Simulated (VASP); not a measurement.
# Si16C15O (a cell with a defect) in VASP: further runs, part 2 of 2

VASP 6.6.1.

**3. Single point, PBE**

File INCAR:

```
PREC     = Accurate       # precision mode
ENCUT    = 520            # plane-wave cutoff, eV
EDIFF    = 1E-6           # SCF threshold, eV
ISMEAR   = -1             # smearing method
SIGMA    = 0.01           # smearing width, eV
LREAL    = Auto         
LASPH    = T              # aspherical terms in the spheres
NELM     = 120            # most SCF steps
ALGO     = Normal         # electronic algorithm
ISIF     = 2              # what is computed and relaxed
LWAVE    = F              # write WAVECAR
LCHARG   = F              # write CHGCAR
GGA      = PE             # functional
NBANDS   = 87             # bands
GGA_COMPAT= F
```

File KPOINTS:

```
Automatic mesh
0
Gamma
  1 1 1
```

File POSCAR:

```
Si16C15O
1.0
   -4.3797049987      4.3797049987     -4.3797049987
    4.3797049987      4.3797049987      4.3797049987
    4.3797049987     -4.3797049987     -4.3797049987
Si C O
16 15 1
Direct
    0.0019860600      0.0002005401      0.7482671827
   -0.0003311404      0.2505166312      0.4998533503
   -0.0016272429      0.4983949137      0.2464654253
    0.0006888975      0.7510239805      0.0003610886
    0.2499143986      0.0002480128      0.4978482772
    0.2441350854      0.2505007404      0.2530613432
    0.2523114989      0.5008312753     -0.0014240542
    0.2498797625      0.7523426812      0.7482808830
    0.5001801843     -0.0056125676      0.2531458066
    0.5001793301      0.2506338141     -0.0205022484
    0.5001779504      0.5007924899      0.7480430110
    0.5001798376      0.7499840941      0.4998604139
    0.7504839153      0.0026457705     -0.0014151387
    0.7504459657      0.2505120978      0.7481168766
    0.7562243245      0.5065422735      0.5091048321
    0.7480493037      0.7487019232      0.2464426706
    0.0037548382      0.0016261505      0.0000970896
    0.0008105359      0.2505129682      0.7479824178
   -0.0033894643      0.4980572873      0.4965317691
   -0.0004483751      0.7498825506      0.2473517461
    0.2458569952     -0.0037983522      0.7399958926
    0.2470397464      0.2505034776      0.4997228670
    0.2526525315      0.4993900517      0.2489857574
    0.2513050636      0.7541038153      0.0001228866
    0.5001803435     -0.0026469110      0.4997936070
    0.5001798255      0.5049202856     -0.0057557133
    0.5001830609      0.7511609906      0.7479767221
    0.7490567605      0.0029805512      0.2489987795
    0.7545007014      0.2505241044     -0.0056770989
    0.7533161262      0.5036377827      0.7528598420
    0.7477030700      0.7469096985      0.4965059360
    0.5001768813      0.2504016647      0.3260094612
```

Potentials or basis: VASP PAW PBE potentials, release 64 (Si, C, O).

Launch:

```sh
$ cat potpaw_PBE.64/Si/POTCAR potpaw_PBE.64/C/POTCAR potpaw_PBE.64/O/POTCAR > POTCAR
$ mpirun -np 1 vasp_gam > vasp.out
```

OUTCAR:

```text
PREC = Accurate
   ENCUT = 520
   EDIFF = 1E-6
   ISMEAR = -1
   LREAL = Auto
   LASPH = T
   NELM = 120
   ISIF = 2
   GGA = PE

 ion  position               nearest neighbor table
   1  0.002  0.000  0.748-  21 1.88  17 1.90  18 1.90  31 1.92  15 3.06   8 3.07   5 3.09  10 3.09
                             2 3.09   7 3.10   4 3.10  12 3.11  13 3.11  16 3.11  14 3.11   6 3.13
   2  1.000  0.251  0.500-  22 1.88  18 1.88  19 1.89  28 1.89   6 3.04  14 3.08   7 3.09   1 3.09
                            15 3.09   9 3.09  11 3.10   5 3.10   3 3.10  13 3.10  16 3.11   8 3.11
   3  0.998  0.498  0.246-  29 1.88  19 1.90  20 1.90  23 1.92   6 3.06  13 3.07  14 3.09  10 3.09
                             4 3.09  16 3.10   2 3.10  12 3.11   8 3.11   7 3.11   5 3.11  15 3.13
   4  0.001  0.751  0.000-  30 1.88  20 1.88  17 1.89  24 1.89  15 3.04   5 3.08  16 3.09   3 3.09
                             6 3.09   9 3.09  11 3.10  14 3.10   1 3.10   8 3.10   7 3.11  13 3.11
   5  0.250  0.000  0.498-  21 1.86  20 1.90  25 1.90  22 1.90  10 2.98   9 3.07   6 3.07   4 3.08
                             8 3.09   1 3.09   2 3.10  14 3.10  12 3.10  11 3.10   3 3.11  16 3.11
   6  0.244  0.251  0.253-  32 1.83  22 1.86  17 1.88  23 1.88   2 3.04  13 3.06   3 3.06  11 3.07
                             5 3.07   4 3.09  12 3.09   1 3.13   7 3.13
   7  0.252  0.501  0.999-  26 1.88  23 1.90  18 1.90  24 1.92   9 3.06  16 3.07  11 3.09  10 3.09
                             2 3.09   1 3.10  12 3.10   8 3.11   4 3.11   3 3.11  14 3.11   6 3.13
   8  0.250  0.752  0.748-  21 1.88  24 1.90  27 1.90  19 1.92  15 3.06   1 3.07   5 3.09  12 3.09
                            10 3.09  13 3.10   4 3.10   7 3.11   3 3.11   2 3.11  11 3.11   9 3.13
   9  0.500  0.994  0.253-  32 1.83  25 1.86  24 1.88  28 1.88  12 3.04  16 3.06   7 3.06   5 3.07
                            14 3.07   2 3.09   4 3.09  13 3.13   8 3.13
  10  0.500  0.251  0.979-  26 1.89  29 1.90  21 1.90  11 2.98  14 2.98   5 2.98   7 3.09  16 3.09
                             1 3.09   3 3.09   8 3.09  13 3.09
  11  0.500  0.501  0.748-  26 1.86  27 1.90  22 1.90  30 1.90  10 2.98   6 3.07  15 3.07  12 3.08
                             7 3.09  16 3.09   2 3.10   4 3.10   5 3.10  14 3.10   8 3.11  13 3.11
  12  0.500  0.750  0.500-  25 1.88  27 1.88  23 1.89  31 1.89   9 3.04  11 3.08   8 3.09  13 3.09
                             6 3.09  15 3.09  14 3.10   5 3.10   7 3.10  16 3.10   1 3.11   3 3.11
  13  0.750  0.003  0.999-  29 1.88  28 1.90  27 1.90  17 1.92   6 3.06   3 3.07  14 3.09  12 3.09
                            10 3.09   8 3.10   2 3.10  16 3.11   1 3.11   4 3.11  11 3.11   9 3.13
  14  0.750  0.251  0.748-  29 1.86  18 1.90  25 1.90  30 1.90  10 2.98   9 3.07  15 3.07   2 3.08
                            13 3.09   3 3.09   4 3.10   5 3.10  12 3.10  11 3.10   1 3.11   7 3.11
  15  0.756  0.507  0.509-  32 1.83  30 1.86  19 1.88  31 1.88   4 3.04   8 3.06   1 3.06  11 3.07
                            14 3.07   2 3.09  12 3.09   3 3.13  16 3.13
  16  0.748  0.749  0.246-  26 1.88  31 1.90  20 1.90  28 1.92   9 3.06   7 3.07  11 3.09  10 3.09
                             4 3.09   3 3.10  12 3.10  13 3.11   2 3.11   1 3.11   5 3.11  15 3.13
  17  0.004  0.002  0.000-   6 1.88   4 1.89   1 1.90  13 1.92
  18  0.001  0.251  0.748-   2 1.88  14 1.90   1 1.90   7 1.90
  19  0.997  0.498  0.497-  15 1.88   2 1.89   3 1.90   8 1.92
  20  1.000  0.750  0.247-   4 1.88   5 1.90   3 1.90  16 1.90
  21  0.246  0.996  0.740-   5 1.86   1 1.88   8 1.88  10 1.90
  22  0.247  0.251  0.500-   6 1.86   2 1.88  11 1.90   5 1.90
  23  0.253  0.499  0.249-   6 1.88  12 1.89   7 1.90   3 1.92
  24  0.251  0.754  0.000-   9 1.88   4 1.89   8 1.90   7 1.92
  25  0.500  0.997  0.500-   9 1.86  12 1.88   5 1.90  14 1.90
  26  0.500  0.505  0.994-  11 1.86   7 1.88  16 1.88  10 1.89
  27  0.500  0.751  0.748-  12 1.88  11 1.90  13 1.90   8 1.90
  28  0.749  0.003  0.249-   9 1.88   2 1.89  13 1.90  16 1.92
  29  0.755  0.251  0.994-  14 1.86  13 1.88   3 1.88  10 1.90
  30  0.753  0.504  0.753-  15 1.86   4 1.88  11 1.90  14 1.90
  31  0.748  0.747  0.497-  15 1.88  12 1.89  16 1.90   1 1.92
  32  0.500  0.250  0.326-   9 1.83   6 1.83  15 1.83

  LATTYP: Found a body centered cubic cell.
 ALAT       =     8.7594099974

  Lattice vectors:

 A1 = (  -4.3797049987,   4.3797049987,  -4.3797049987)
 A2 = (   4.3797049987,   4.3797049987,   4.3797049987)
 A3 = (   4.3797049987,  -4.3797049987,  -4.3797049987)

[... 158 lines left out ...]
   LSORBIT =      F    spin-orbit coupling
   LASPH  =      T    aspherical Exc in radial PAW
   ENCUT  =  520.0 eV  38.22 Ry    6.18 a.u.  14.10 14.10 14.10*2*pi/ulx,y,z
   NELM   =    120;   NELMIN=  2; NELMDL= -5     # of ELM steps
   EDIFF  = 0.1E-05   stopping-criterion for ELM
   LREAL  =      T    real-space projection
   EDIFFG = 0.1E-04   stopping-criterion for IOM
   NSW    =      0    number of steps for IOM
   IBRION =     -1    ionic relax: 0-MD 1-quasi-New 2-CG
   NFREE  =      0    steps in history (QN), initial steepest desc. (CG)
   ISIF   =      2    stress and relaxation
   ISYM   =      2    0-nonsym 1-usesym 2-fastsym
   POTIM  = 0.5000    time-step for ionic-motion
   TEBEG  =    0.0;   TEEND  =   0.0 temperature during run
   PSTRESS=    0.0 pullay stress
   NELECT =     130.0000    total number of electrons
   NUPDOWN=      -1.0000    fix difference up-down
   EMIN   =  10.00;   EMAX   =-10.00  energy-range for DOS
   EFERMI =   0.00;   METHOD = LEGACY
   ISMEAR =    -1;   SIGMA  =   0.01  broadening in eV -4-tet -1-fermi 0-gaus
   EFERMI_NEDOS =   21; number of points for ismear=-14 and -15
   IALGO  =     38    algorithm
   IMIX   =      4    mixing-type and parameters
     AMIX     =   0.40;   BMIX     =  1.00
     AMIX_MAG =   1.60;   BMIX_MAG =  1.00
  volume/ion in A,a.u.               =      10.50        70.87
  Fermi-wavevector in a.u.,A,eV,Ry     =   1.192864  2.254187 19.360078  1.422926
  Thomas-Fermi vector in A             =   2.328892
   LORBIT       =      0    0 simple, 1 ext, 2 COOP (PROOUT), +10 PAW based schemes
   GGA     = PE    functional components
   LHFCALC =     F    Hartree Fock is set to
   AEXX    =    0.0000 exact exchange contribution
   IVDW    =     0    specifies the selected vdW correction
   LEPSILON=     F    determine dielectric tensor
   LRPA    =     F    only Hartree local field effects (RPA)
 non-spin polarized calculation
  energy-cutoff  :      520.00
  volume of cell :      336.04
 maximum number of plane-waves:      4475
   NGX = 29   NGY = 29   NGZ = 29

 number of electron     130.0000000 magnetization

 Free energy of the ion-electron system (eV)
  ---------------------------------------------------
  ext. energy  EPLUGINS =         0.00000000
  ---------------------------------------------------
  free energy    TOTEN  =      -235.09545747 eV

  energy without entropy =     -235.09545747  energy(sigma->0) =     -235.09545747

 E-fermi :   8.7986     XC(G=0): -11.2865

 val. band max:        8.4794036157   @ k =   0.0000   0.0000   0.0000
 cond. band min:       9.3886480725   @ k =   0.0000   0.0000   0.0000
 fundamental gap:      0.9092444568
 Fermi energy:         8.7986217300

 k-point     1 :       0.0000    0.0000    0.0000
  band No.  band energies     occupation
      1     -12.9046      2.00000
      2      -7.1107      2.00000
      3      -4.5422      2.00000
      4      -4.5415      2.00000
      5      -4.4395      2.00000
      6      -4.4387      2.00000
[... 69 lines left out ...]
     76      13.3238      0.00000
     77      13.4297      0.00000
 [bands above 77 left out]

------------------------ aborting loop because EDIFF is reached ----------------------------------------

  FORCE on cell =-STRESS in cart. coord.  units (eV):
  Direction    XX          YY          ZZ          XY          YZ          ZX
  --------------------------------------------------------------------------------------
  -------------------------------------------------------------------------------------
  Total        2.5092273      2.5391924      2.5386539     -4.2755715      4.3022955     -4.2736875
  in kB       11.9634384     12.1063056     12.1037380    -20.3849751     20.5123895    -20.3759929
  external PRESSURE =      12.0578273 kB  Pullay stress =       0.0000000 kB

 VOLUME and BASIS-vectors are now :
 -----------------------------------------------------------------------------
  energy-cutoff  :      520.00
  volume of cell :      336.04
      direct lattice vectors                 reciprocal lattice vectors
    -4.379704999  4.379704999 -4.379704999     0.000000000  0.114162940 -0.114162940
     4.379704999  4.379704999  4.379704999     0.114162940  0.114162940  0.000000000
     4.379704999 -4.379704999 -4.379704999     0.114162940  0.000000000 -0.114162940

 POSITION                                       TOTAL-FORCE (eV/Angst)
 -----------------------------------------------------------------------------------
      3.26937     -3.26761     -3.28501        -0.266547     -0.575889     -0.049323
     -1.09186      3.28623     -5.47028        -0.315816      0.321422      0.345399
     -1.11031      5.47595     -3.26920        -0.265233     -0.049269     -0.575904
      3.28783      3.29070      3.28466        -0.315931      0.345070      0.319440
      1.08696     -1.08479     -3.27389         0.111895      0.406085     -0.112726
      1.13621      1.05802     -1.08045         1.013791     -1.016295      0.818466
[... 24 lines left out ...]
      2.17107      4.37141     -2.17802        -0.349167      0.015479     -0.029620
      0.33388      1.85949     -2.52177        -0.847465      0.853021      0.851521
 -----------------------------------------------------------------------------------
    total drift:                                0.031619     -0.067400     -0.062359

  FREE ENERGIE OF THE ION-ELECTRON SYSTEM (eV)
  ---------------------------------------------------
  free  energy   TOTEN  =      -235.0954574730 eV

  energy  without entropy=     -235.0954574730  energy(sigma->0) =     -235.09545747
```

It took 71 s on 1 thread of Intel Xeon 8481C, shared host; peak memory 0.4 GiB.

Results:

| Property | Result |
| --- | --- |
| Free energy | -235.0955 eV |
| Pressure | 1.2 GPa |
| Largest force | 2.266 eV/Å |
| Band gap on the k mesh | 0.91 eV |

Forces in eV/Å, atoms in the order of the input:
```
Si  -0.267 -0.576 -0.049
Si  -0.316  0.321  0.345
Si  -0.265 -0.049 -0.576
Si  -0.316  0.345  0.319
Si   0.112  0.406 -0.113
Si   1.014 -1.016  0.818
Si   0.575  0.266 -0.048
Si   0.051 -0.574  0.267
Si  -0.818 -1.011 -1.011
Si  -1.315  1.306  1.305
Si  -0.405 -0.114 -0.114
Si  -0.343  0.320  0.319
Si   0.050  0.267 -0.573
Si   0.112 -0.113  0.407
Si   1.014  0.819 -1.016
Si   0.576 -0.048  0.265
C    0.029  0.346  0.019
C    0.225 -0.227 -0.202
C    0.030  0.016  0.346
C    0.224 -0.201 -0.227
C    0.630 -0.211 -0.625
C   -0.115  0.115 -0.171
C   -0.348 -0.031  0.017
C   -0.018  0.349 -0.031
C    0.171  0.114  0.114
C    0.214 -0.633 -0.631
C    0.201 -0.226 -0.228
C   -0.018 -0.030  0.349
C    0.628 -0.628 -0.211
C   -0.114 -0.171  0.116
C   -0.349  0.015 -0.030
O   -0.847  0.853  0.852
```

Stress tensor (GPa, compression positive):
```
 1.20 -2.04 -2.04
-2.04  1.21  2.05
-2.04  2.05  1.21
```

Caveat: the k points lie up to 1.01 Å⁻¹ apart, too coarse for converged energies, forces and pressures.
